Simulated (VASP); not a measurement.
# Relaxed cell of SrCu2As2: a test of cutoff and mesh

How far does the relaxed cell of SrCu2As2 depend on cutoff and k mesh? The starting structure is a computed structure from the Materials Project. The first relaxation on each setting starts from this cell expanded by 3 % in volume.

Method: Kohn-Sham DFT with plane waves and PAW; PBEsol, in VASP 6.6.1.

## Step 1: The starting structure

The structure is tetragonal, space group I4/mmm (No. 139). The conventional cell has a = 4.186 Å, b = 4.186 Å, c = 10.822 Å, α = 90.00°, β = 90.00°, γ = 90.00°. Nearest to Sr lie 8 As at 3.28 Å and 8 Cu at 3.42 Å. Nearest to As lie 4 Cu at 2.46 Å and 1 As at 2.81 Å and 4 Sr at 3.28 Å. Cu has 4 As at 2.46 Å and 4 Cu at 2.96 Å and 4 Sr at 3.42 Å nearest. Farther neighbours are not listed.

Coordinates:

```
Sr As Cu
1.0
    -2.09277    2.09277    5.41093
     2.09277   -2.09277    5.41093
     2.09277    2.09277   -5.41093
Sr As Cu
1 2 2
Direct
  0.00000 0.00000 0.00000
  0.37027 0.37027 0.00000
  0.62973 0.62973 0.00000
  0.75000 0.25000 0.50000
  0.25000 0.75000 0.50000
```

## Step 2: Reference relaxation

This run starts from the cell of an earlier relaxation, which isn't shown; the restart sets up the plane waves anew.

The input, INCAR:

```
SYSTEM = SrCu2As2
PREC = Accurate
ENCUT = 450
EDIFF = 1E-06
NELM = 100
ISMEAR = 1
SIGMA = 0.15
LREAL = .FALSE.
ALGO = Normal
GGA = PS
NBANDS = 27
LASPH = .TRUE.
LORBIT = 11
LWAVE = .FALSE.
LCHARG = .FALSE.
KPAR = 8
IBRION = 2
NSW = 50
ISIF = 3
EDIFFG = -0.006
```

The input, POSCAR:

```
SrCu2As2
1.0
   -2.0716422654      2.0716422654      5.3778008701
    2.0716422654     -2.0716422654      5.3778008701
    2.0716422654      2.0716422654     -5.3778008701
Sr As Cu
1 2 2
Direct
    0.0000000000      0.0000000000      0.0000000000
    0.3713236625      0.3713236625      0.0000000000
    0.6286763375      0.6286763375      0.0000000000
    0.7500000000      0.2500000000      0.5000000000
    0.2500000000      0.7500000000      0.5000000000
```

The input, KPOINTS:

```
Automatic mesh
0
Gamma
10 10 10
0 0 0
```

Potentials, in the order of the species: Sr_sv, As and Cu (PBE family, release 64).

Started as:

```console
$ mpirun -np 8 vasp_std
```

Output:

```text
[banner, memory and clock lines left out]
running    8 mpi-ranks, on    1 nodes
 distrk:  each k-point on    1 cores,    8 groups
 distr:  one band on    1 cores,    1 groups

 POSCAR found type information on POSCAR SrAsCu
 POSCAR found :  3 types and       5 ions
|                                                                             |
|           W    W    AA    RRRRR   N    N  II  N    N   GGGG   !!!           |
|           W    W   A  A   R    R  NN   N  II  NN   N  G    G  !!!           |
|           W    W  A    A  R    R  N N  N  II  N N  N  G       !!!           |
|           W WW W  AAAAAA  RRRRR   N  N N  II  N  N N  G  GGG   !            |
|           WW  WW  A    A  R   R   N   NN  II  N   NN  G    G                |
|           W    W  A    A  R    R  N    N  II  N    N   GGGG   !!!           |
|                                                                             |
|     For optimal performance we recommend to set                             |
|       NCORE = 2 up to number-of-cores-per-socket                            |
|     NCORE specifies how many cores store one orbital (NPAR=cpu/NCORE).      |
|     This setting can greatly improve the performance of VASP for DFT.       |
|     The default, NCORE=1 might be grossly inefficient on modern             |
|     multi-core architectures or massively parallel machines. Do your        |
|     Unfortunately you need to use the default for GW and RPA                |
|     calculations (for HF NCORE is supported but not extensively tested      |
|     yet).                                                                   |
|                                                                             |

|                                                                             |
|               ----> ADVICE to this user running VASP <----                  |
|                                                                             |
|     You enforced a specific xc type in the INCAR file but a different       |
|     [... a line on the potential file left out ...]
|     I HOPE YOU KNOW WHAT YOU ARE DOING!                                     |
|                                                                             |

 LDA part: xc-table for (Slater+PW92), standard interpolation
 POSCAR, INCAR and KPOINTS ok, starting setup
 FFT: planning ... GRIDC
 FFT: planning ... GRID_SOFT
 FFT: planning ... GRID
 WAVECAR not read
 entering main loop
       N       E                     dE             d eps       ncg     rms          rms(c)
DAV:   1     0.324764780768E+03    0.32476E+03   -0.17099E+04  5516   0.166E+03
DAV:   2     0.377358705882E+01   -0.32099E+03   -0.31183E+03  5529   0.363E+02
DAV:   3    -0.256829270867E+02   -0.29457E+02   -0.28550E+02  7542   0.128E+02
DAV:   4    -0.271620038281E+02   -0.14791E+01   -0.14661E+01  9677   0.256E+01
DAV:   5    -0.271988865778E+02   -0.36883E-01   -0.36807E-01  7773   0.310E+00    0.292E+01
DAV:   6    -0.304837711394E+02   -0.32849E+01   -0.10882E+02  7071   0.208E+02    0.181E+01
DAV:   7    -0.233533773428E+02    0.71304E+01   -0.27435E+01  6942   0.106E+02    0.660E+00
DAV:   8    -0.236118729914E+02   -0.25850E+00   -0.65274E+00  9064   0.475E+01    0.567E+00
DAV:   9    -0.233374985899E+02    0.27437E+00   -0.22585E+00  8184   0.310E+01    0.148E+00
DAV:  10    -0.233405831771E+02   -0.30846E-02   -0.13227E-01  8688   0.699E+00    0.940E-01
DAV:  11    -0.233395756110E+02    0.10076E-02   -0.11298E-02  9434   0.143E+00    0.586E-01
DAV:  12    -0.233391799795E+02    0.39563E-03   -0.14297E-03  8752   0.434E-01    0.149E-01
DAV:  13    -0.233390799665E+02    0.10001E-03   -0.26643E-04  9177   0.296E-01    0.306E-02
DAV:  14    -0.233390730995E+02    0.68670E-05   -0.13885E-04  8944   0.256E-01    0.241E-02
DAV:  15    -0.233390705879E+02    0.25116E-05   -0.49015E-05  8583   0.114E-01    0.125E-02
DAV:  16    -0.233390703667E+02    0.22123E-06   -0.12943E-06  4169   0.130E-02
   1 F= -.23339070E+02 E0= -.23338533E+02  d E =-.233391E+02
[...]
2 F= -.23339040E+02 E0= -.23338512E+02  d E =0.300355E-04
[...]
3 F= -.23338038E+02 E0= -.23337534E+02  d E =0.103257E-02
[...]
4 F= -.23338982E+02 E0= -.23338457E+02  d E =0.884872E-04
[...]
5 F= -.23339023E+02 E0= -.23338495E+02  d E =0.473442E-04
[...]
6 F= -.23339036E+02 E0= -.23338507E+02  d E =0.347595E-04
[...]
7 F= -.23339039E+02 E0= -.23338510E+02  d E =0.318522E-04
 curvature:  -0.00 expect dE=-0.394E-06 dE for cont linesearch -0.386E-06
 ZBRENT: accuracy reached
 trial: gam= 0.00000 g(F)=  0.428E-05 g(S)=  0.142E-03 ort =-0.123E-03 (trialstep = 0.729E+00)
 search vector abs. value=  0.146E-03
 bond charge predicted
       N       E                     dE             d eps       ncg     rms          rms(c)
DAV:   1    -0.233404438113E+02   -0.14051E-02   -0.21997E-02  5889   0.277E+00    0.312E-01
DAV:   2    -0.233401645580E+02    0.27925E-03   -0.17357E-02  6452   0.323E+00    0.204E-01
DAV:   3    -0.233391352424E+02    0.10293E-02   -0.49569E-03  6411   0.180E+00    0.605E-02
DAV:   4    -0.233390829650E+02    0.52277E-04   -0.31063E-04  9014   0.123E-01    0.400E-02
DAV:   5    -0.233390790870E+02    0.38780E-05   -0.10992E-05  8497   0.484E-02    0.327E-02
DAV:   6    -0.233390765392E+02    0.25477E-05   -0.42464E-06  6876   0.360E-02    0.861E-03
DAV:   7    -0.233390759814E+02    0.55785E-06   -0.49948E-06  5266   0.315E-02
   8 F= -.23339076E+02 E0= -.23338538E+02  d E =-.374669E-04
 trial-energy change:   -0.000037  1 .order   -0.000037   -0.000107    0.000034
 step:   0.5547(harm=  0.5547)  dis= 0.00018  next Energy=   -23.339079 (dE=-0.406E-04)
 reached required accuracy - stopping structural energy minimisation
```

Run time: 3.1 min. Hardware: 8 MPI ranks of Intel Xeon Platinum 8488C (Sapphire Rapids), shared host; peak memory 3.6 GiB; 22 min of CPU time.

The logs omit lines about the potential files and the build; timing stands in the text.

From OUTCAR (step 2):

```text
ion  position               nearest neighbor table
   1  0.000  0.000  0.000-   3 3.24   3 3.24   3 3.24   3 3.24   2 3.24   2 3.24   2 3.24   2 3.24
                             5 3.39   4 3.39   5 3.39   4 3.39   4 3.39   4 3.39   5 3.39   5 3.39
   2  0.371  0.371  0.000-   4 2.45   5 2.45   5 2.45   4 2.45   3 2.77   1 3.24   1 3.24   1 3.24
                             1 3.24   1 3.99
   3  0.629  0.629  0.000-   5 2.45   4 2.45   4 2.45   5 2.45   2 2.77   1 3.24   1 3.24   1 3.24
                             1 3.24   1 3.99
   4  0.750  0.250  0.500-   2 2.45   2 2.45   3 2.45   3 2.45   1 3.39   1 3.39   1 3.39   1 3.39

  LATTYP: Found a body centered tetragonal cell.
 ALAT       =     4.1432845308
 C/A-ratio  =     2.5959119294

 Subroutine GETGRP returns: Found 16 space group operations
 (whereof 16 operations were pure point group operations)

The static configuration has the point symmetry D_4h.

 Found    102 irreducible k-points:

   k-points           NKPTS =    102   k-points in BZ     NKDIM =    102   number of bands    NBANDS=     27

   dimension x,y,z NGX =    42 NGY =   42 NGZ =   42
   dimension x,y,z NGXF=    84 NGYF=   84 NGZF=   84

   ENCUT  =  450.0 eV  33.07 Ry    5.75 a.u.  10.59 10.59 10.59*2*pi/ulx,y,z

   NELECT =      42.0000    total number of electrons

 k-points in reciprocal lattice and weights: Automatic mesh
   0.00000000  0.00000000  0.00000000       0.001
   0.10000000  0.00000000 -0.00000000       0.008
   0.20000000  0.00000000 -0.00000000       0.008
   0.30000000  0.00000000  0.00000000       0.008
   0.40000000  0.00000000 -0.00000000       0.008
   0.50000000  0.00000000 -0.00000000       0.004
   0.10000000  0.10000000  0.00000000       0.008
   0.20000000  0.10000000 -0.00000000       0.016
   0.30000000  0.10000000 -0.00000000       0.016
[...]
-0.40000000 -0.40000000  0.40000000       0.002
   0.50000000  0.50000000  0.50000000       0.001

 average (electrostatic) potential at core
       1 -35.1700       2 -48.7743       3 -48.7743       4 -65.7143       5 -65.7143

 E-fermi :   5.7523

 k-point     1 :       0.0000    0.0000    0.0000
  band No.  band energies     occupation
    ...
     17       3.2362      2.00000
     18       3.5129      2.00000
     19       3.5129      2.00000
     20       5.7333      1.21217
     21       5.7333      1.21217
     22       6.1377     -0.00169
     23       7.7898     -0.00000
     24       7.8043     -0.00000
     25       8.0231     -0.00000
     26      10.0648      0.00000
    ...

 k-point     2 :       0.1000    0.0000   -0.0000
  band No.  band energies     occupation
    ...
     17       3.0797      2.00000
     18       3.2796      2.00000
     19       3.7392      2.00000
     20       5.0962      2.00000
     21       5.6376      1.96086
     22       6.6160     -0.00000
     23       7.8144     -0.00000
     24       8.1928     -0.00000
     25       8.4820     -0.00000
     26      10.1581      0.00000
    ...

 k-point     3 :       0.2000    0.0000   -0.0000
  band No.  band energies     occupation
    ...
     17       2.8865      2.00000
     18       2.9326      2.00000
     19       4.1071      2.00000
     20       4.5076      2.00000
     21       5.4512      2.01563
     22       7.0352     -0.00000
     23       7.7436     -0.00000
     24       8.7216     -0.00000
     25       9.4641      0.00000
     26      10.1483      0.00000
    ...

  Total       -0.0232692     -0.0232692     -0.0203881      0.0000000     -0.0000000      0.0000000
  in kB       -0.4039539     -0.4039539     -0.3539378      0.0000000     -0.0000000      0.0000000
  external PRESSURE =      -0.3872819 kB  Pullay stress =       0.0000000 kB

  energy-cutoff  :      450.00
  volume of cell :       92.29
      direct lattice vectors                 reciprocal lattice vectors
    -2.071404639  2.071404639  5.377372368     0.000000000  0.241382099  0.092982216
     2.071404639 -2.071404639  5.377372368     0.241382099  0.000000000  0.092982216
     2.071404639  2.071404639 -5.377372368     0.241382099  0.241382099  0.000000000

 POSITION                                       TOTAL-FORCE (eV/Angst)
 -----------------------------------------------------------------------------------
      2.07140      2.07140     -5.37737        -0.000000     -0.000000      0.000000
      0.00000      0.00000      3.99368         0.000000      0.000000     -0.001283
      0.00000      0.00000      6.76106        -0.000000     -0.000000      0.001283
     -0.00000      2.07140      2.68869        -0.000000     -0.000000      0.000000
      2.07140     -0.00000      2.68869        -0.000000     -0.000000      0.000000
 -----------------------------------------------------------------------------------
    total drift:                               -0.000000     -0.000000      0.000000

  FREE ENERGIE OF THE ION-ELECTRON SYSTEM (eV)
  ---------------------------------------------------
  free  energy   TOTEN  =       -23.3390759814 eV

  energy  without entropy=      -23.3374631400  energy(sigma->0) =      -23.33853837

 reached required accuracy - stopping structural energy minimisation

 total charge
# of ion       s       p       d       tot
------------------------------------------
    1        2.006   5.746   0.259   8.011
    2        1.229   1.517   0.051   2.797
    3        1.229   1.517   0.051   2.797
    4        0.414   0.393   9.194  10.001
    5        0.414   0.393   9.194  10.001
--------------------------------------------------
tot          5.293   9.565  18.750  33.608

[... 3 further parts left out ...]
```

CONTCAR:

```
SrCu2As2
   1.00000000000000
    -2.0714046387780436    2.0714046387780436    5.3773723678285901
     2.0714046387780436   -2.0714046387780436    5.3773723678285901
     2.0714046387780436    2.0714046387780436   -5.3773723678285901
  Sr              As              Cu
     1     2     2
Direct
     0.0000000000000000    0.0000000000000000    1.0000000000000000
     0.3713416141762988    0.3713416141762988    0.0000000000000000
     0.6286583858236940    0.6286583858236940    0.0000000000000000
     0.7500000000000000    0.2500000000000000    0.5000000000000000
     0.2500000000000000    0.7500000000000000    0.5000000000000000
```

The PAW data sets were made with PBE, which is usual practice but a small mismatch for other functionals. The run keeps the 16 symmetry operations of its start, so it cannot find a distortion of lower symmetry.

The reference relaxation ends at 18.458 Å³ an atom.

## Step 3: Relaxation with a cutoff of 300 eV

Against step 2 the input has ENCUT = 300. This run starts from the cell of an earlier relaxation, which isn't shown; the restart sets up the plane waves anew.

Edit INCAR of step 2 so:

```diff
@@ -2,3 +2,3 @@
 PREC = Accurate
-ENCUT = 450
+ENCUT = 300
 EDIFF = 1E-06
```

The input, POSCAR:

```
SrCu2As2
1.0
   -2.0704423808      2.0704423808      5.3715304913
    2.0704423808     -2.0704423808      5.3715304913
    2.0704423808      2.0704423808     -5.3715304913
Sr As Cu
1 2 2
Direct
    0.0000000000      0.0000000000      0.0000000000
    0.3713609633      0.3713609633      0.0000000000
    0.6286390367      0.6286390367      0.0000000000
    0.7500000000      0.2500000000      0.5000000000
    0.2500000000      0.7500000000      0.5000000000
```

KPOINTS is that of step 2.

Started as:

```console
$ mpirun -np 8 vasp_std
```

Output:

```text
[banner, memory and clock lines left out]
running    8 mpi-ranks, on    1 nodes
[...]
[... a notice as in an earlier step ...]

 [... a notice as in an earlier step ...]

 LDA part: xc-table for (Slater+PW92), standard interpolation
 POSCAR, INCAR and KPOINTS ok, starting setup
[...]
entering main loop
       N       E                     dE             d eps       ncg     rms          rms(c)
DAV:   1     0.272387888204E+03    0.27239E+03   -0.13194E+04  5508   0.119E+03
DAV:   2    -0.435802368255E+01   -0.27675E+03   -0.26872E+03  5547   0.315E+02
DAV:   3    -0.261162791193E+02   -0.21758E+02   -0.21072E+02  7588   0.102E+02
DAV:   4    -0.271846818901E+02   -0.10684E+01   -0.10609E+01  9581   0.203E+01
[...]
DAV:  14    -0.233388731016E+02    0.89704E-05   -0.20114E-04  9016   0.268E-01    0.205E-02
DAV:  15    -0.233388701893E+02    0.29124E-05   -0.51507E-05  8566   0.105E-01    0.142E-02
DAV:  16    -0.233388699229E+02    0.26632E-06   -0.20181E-06  4729   0.131E-02
   1 F= -.23338870E+02 E0= -.23338340E+02  d E =-.233389E+02
[... from here on, the cycles between the ionic steps are left out ...]
   2 F= -.23339219E+02 E0= -.23338721E+02  d E =-.348668E-03
   3 F= -.23339451E+02 E0= -.23338941E+02  d E =-.581251E-03
   4 F= -.23339490E+02 E0= -.23338971E+02  d E =-.389844E-04
   5 F= -.23339516E+02 E0= -.23338983E+02  d E =-.643377E-04
[...]
reached required accuracy - stopping structural energy minimisation
```

It took 59 s on 8 MPI ranks; peak memory 2.6 GiB; 7.7 min of CPU time.

From OUTCAR (step 3):

```text
  Total        0.0220951      0.0220951      0.0041729      0.0000000     -0.0000000      0.0000000
  in kB        0.3862563      0.3862563      0.0729489      0.0000000     -0.0000000      0.0000000
  external PRESSURE =       0.2818205 kB  Pullay stress =       0.0000000 kB

 POSITION                                       TOTAL-FORCE (eV/Angst)
 -----------------------------------------------------------------------------------
      0.00000      0.00000     -0.00000         0.000000      0.000000      0.000000
      0.00000      0.00000      3.98489        -0.000000     -0.000000      0.000020
      0.00000      0.00000      6.73761        -0.000000     -0.000000     -0.000020
      0.00000      2.06729      2.68062         0.000000      0.000000     -0.000000
      2.06729      0.00000      2.68062         0.000000      0.000000     -0.000000
 -----------------------------------------------------------------------------------
    total drift:                               -0.000000      0.000000     -0.000000

  FREE ENERGIE OF THE ION-ELECTRON SYSTEM (eV)
  ---------------------------------------------------
  free  energy   TOTEN  =       -23.3395155119 eV

  energy  without entropy=      -23.3379187907  energy(sigma->0) =      -23.33898327

[... 2 parts as in an earlier step ...]

[... 2 further parts left out ...]
[key lines of the parts left out:]
E-fermi :   5.8236
```

With a cutoff of 300 eV the cell ends at 18.330 Å³ an atom, -0.70 % from the reference.

[end of part 1 of 2]

[Lines on the potential files, build, host, timing and source positions are cut from VASP's logs without a mark.]

[Logs are printed without paths, hosts, clocks, repeated set-up lines and the standing remarks that a program may print on its own settings, such as how far it seeks lower states.]

[Hosts, paths, dates, database ids (printed as entryN), source tags and the programs' standing remarks are cut or masked in the printed files.]
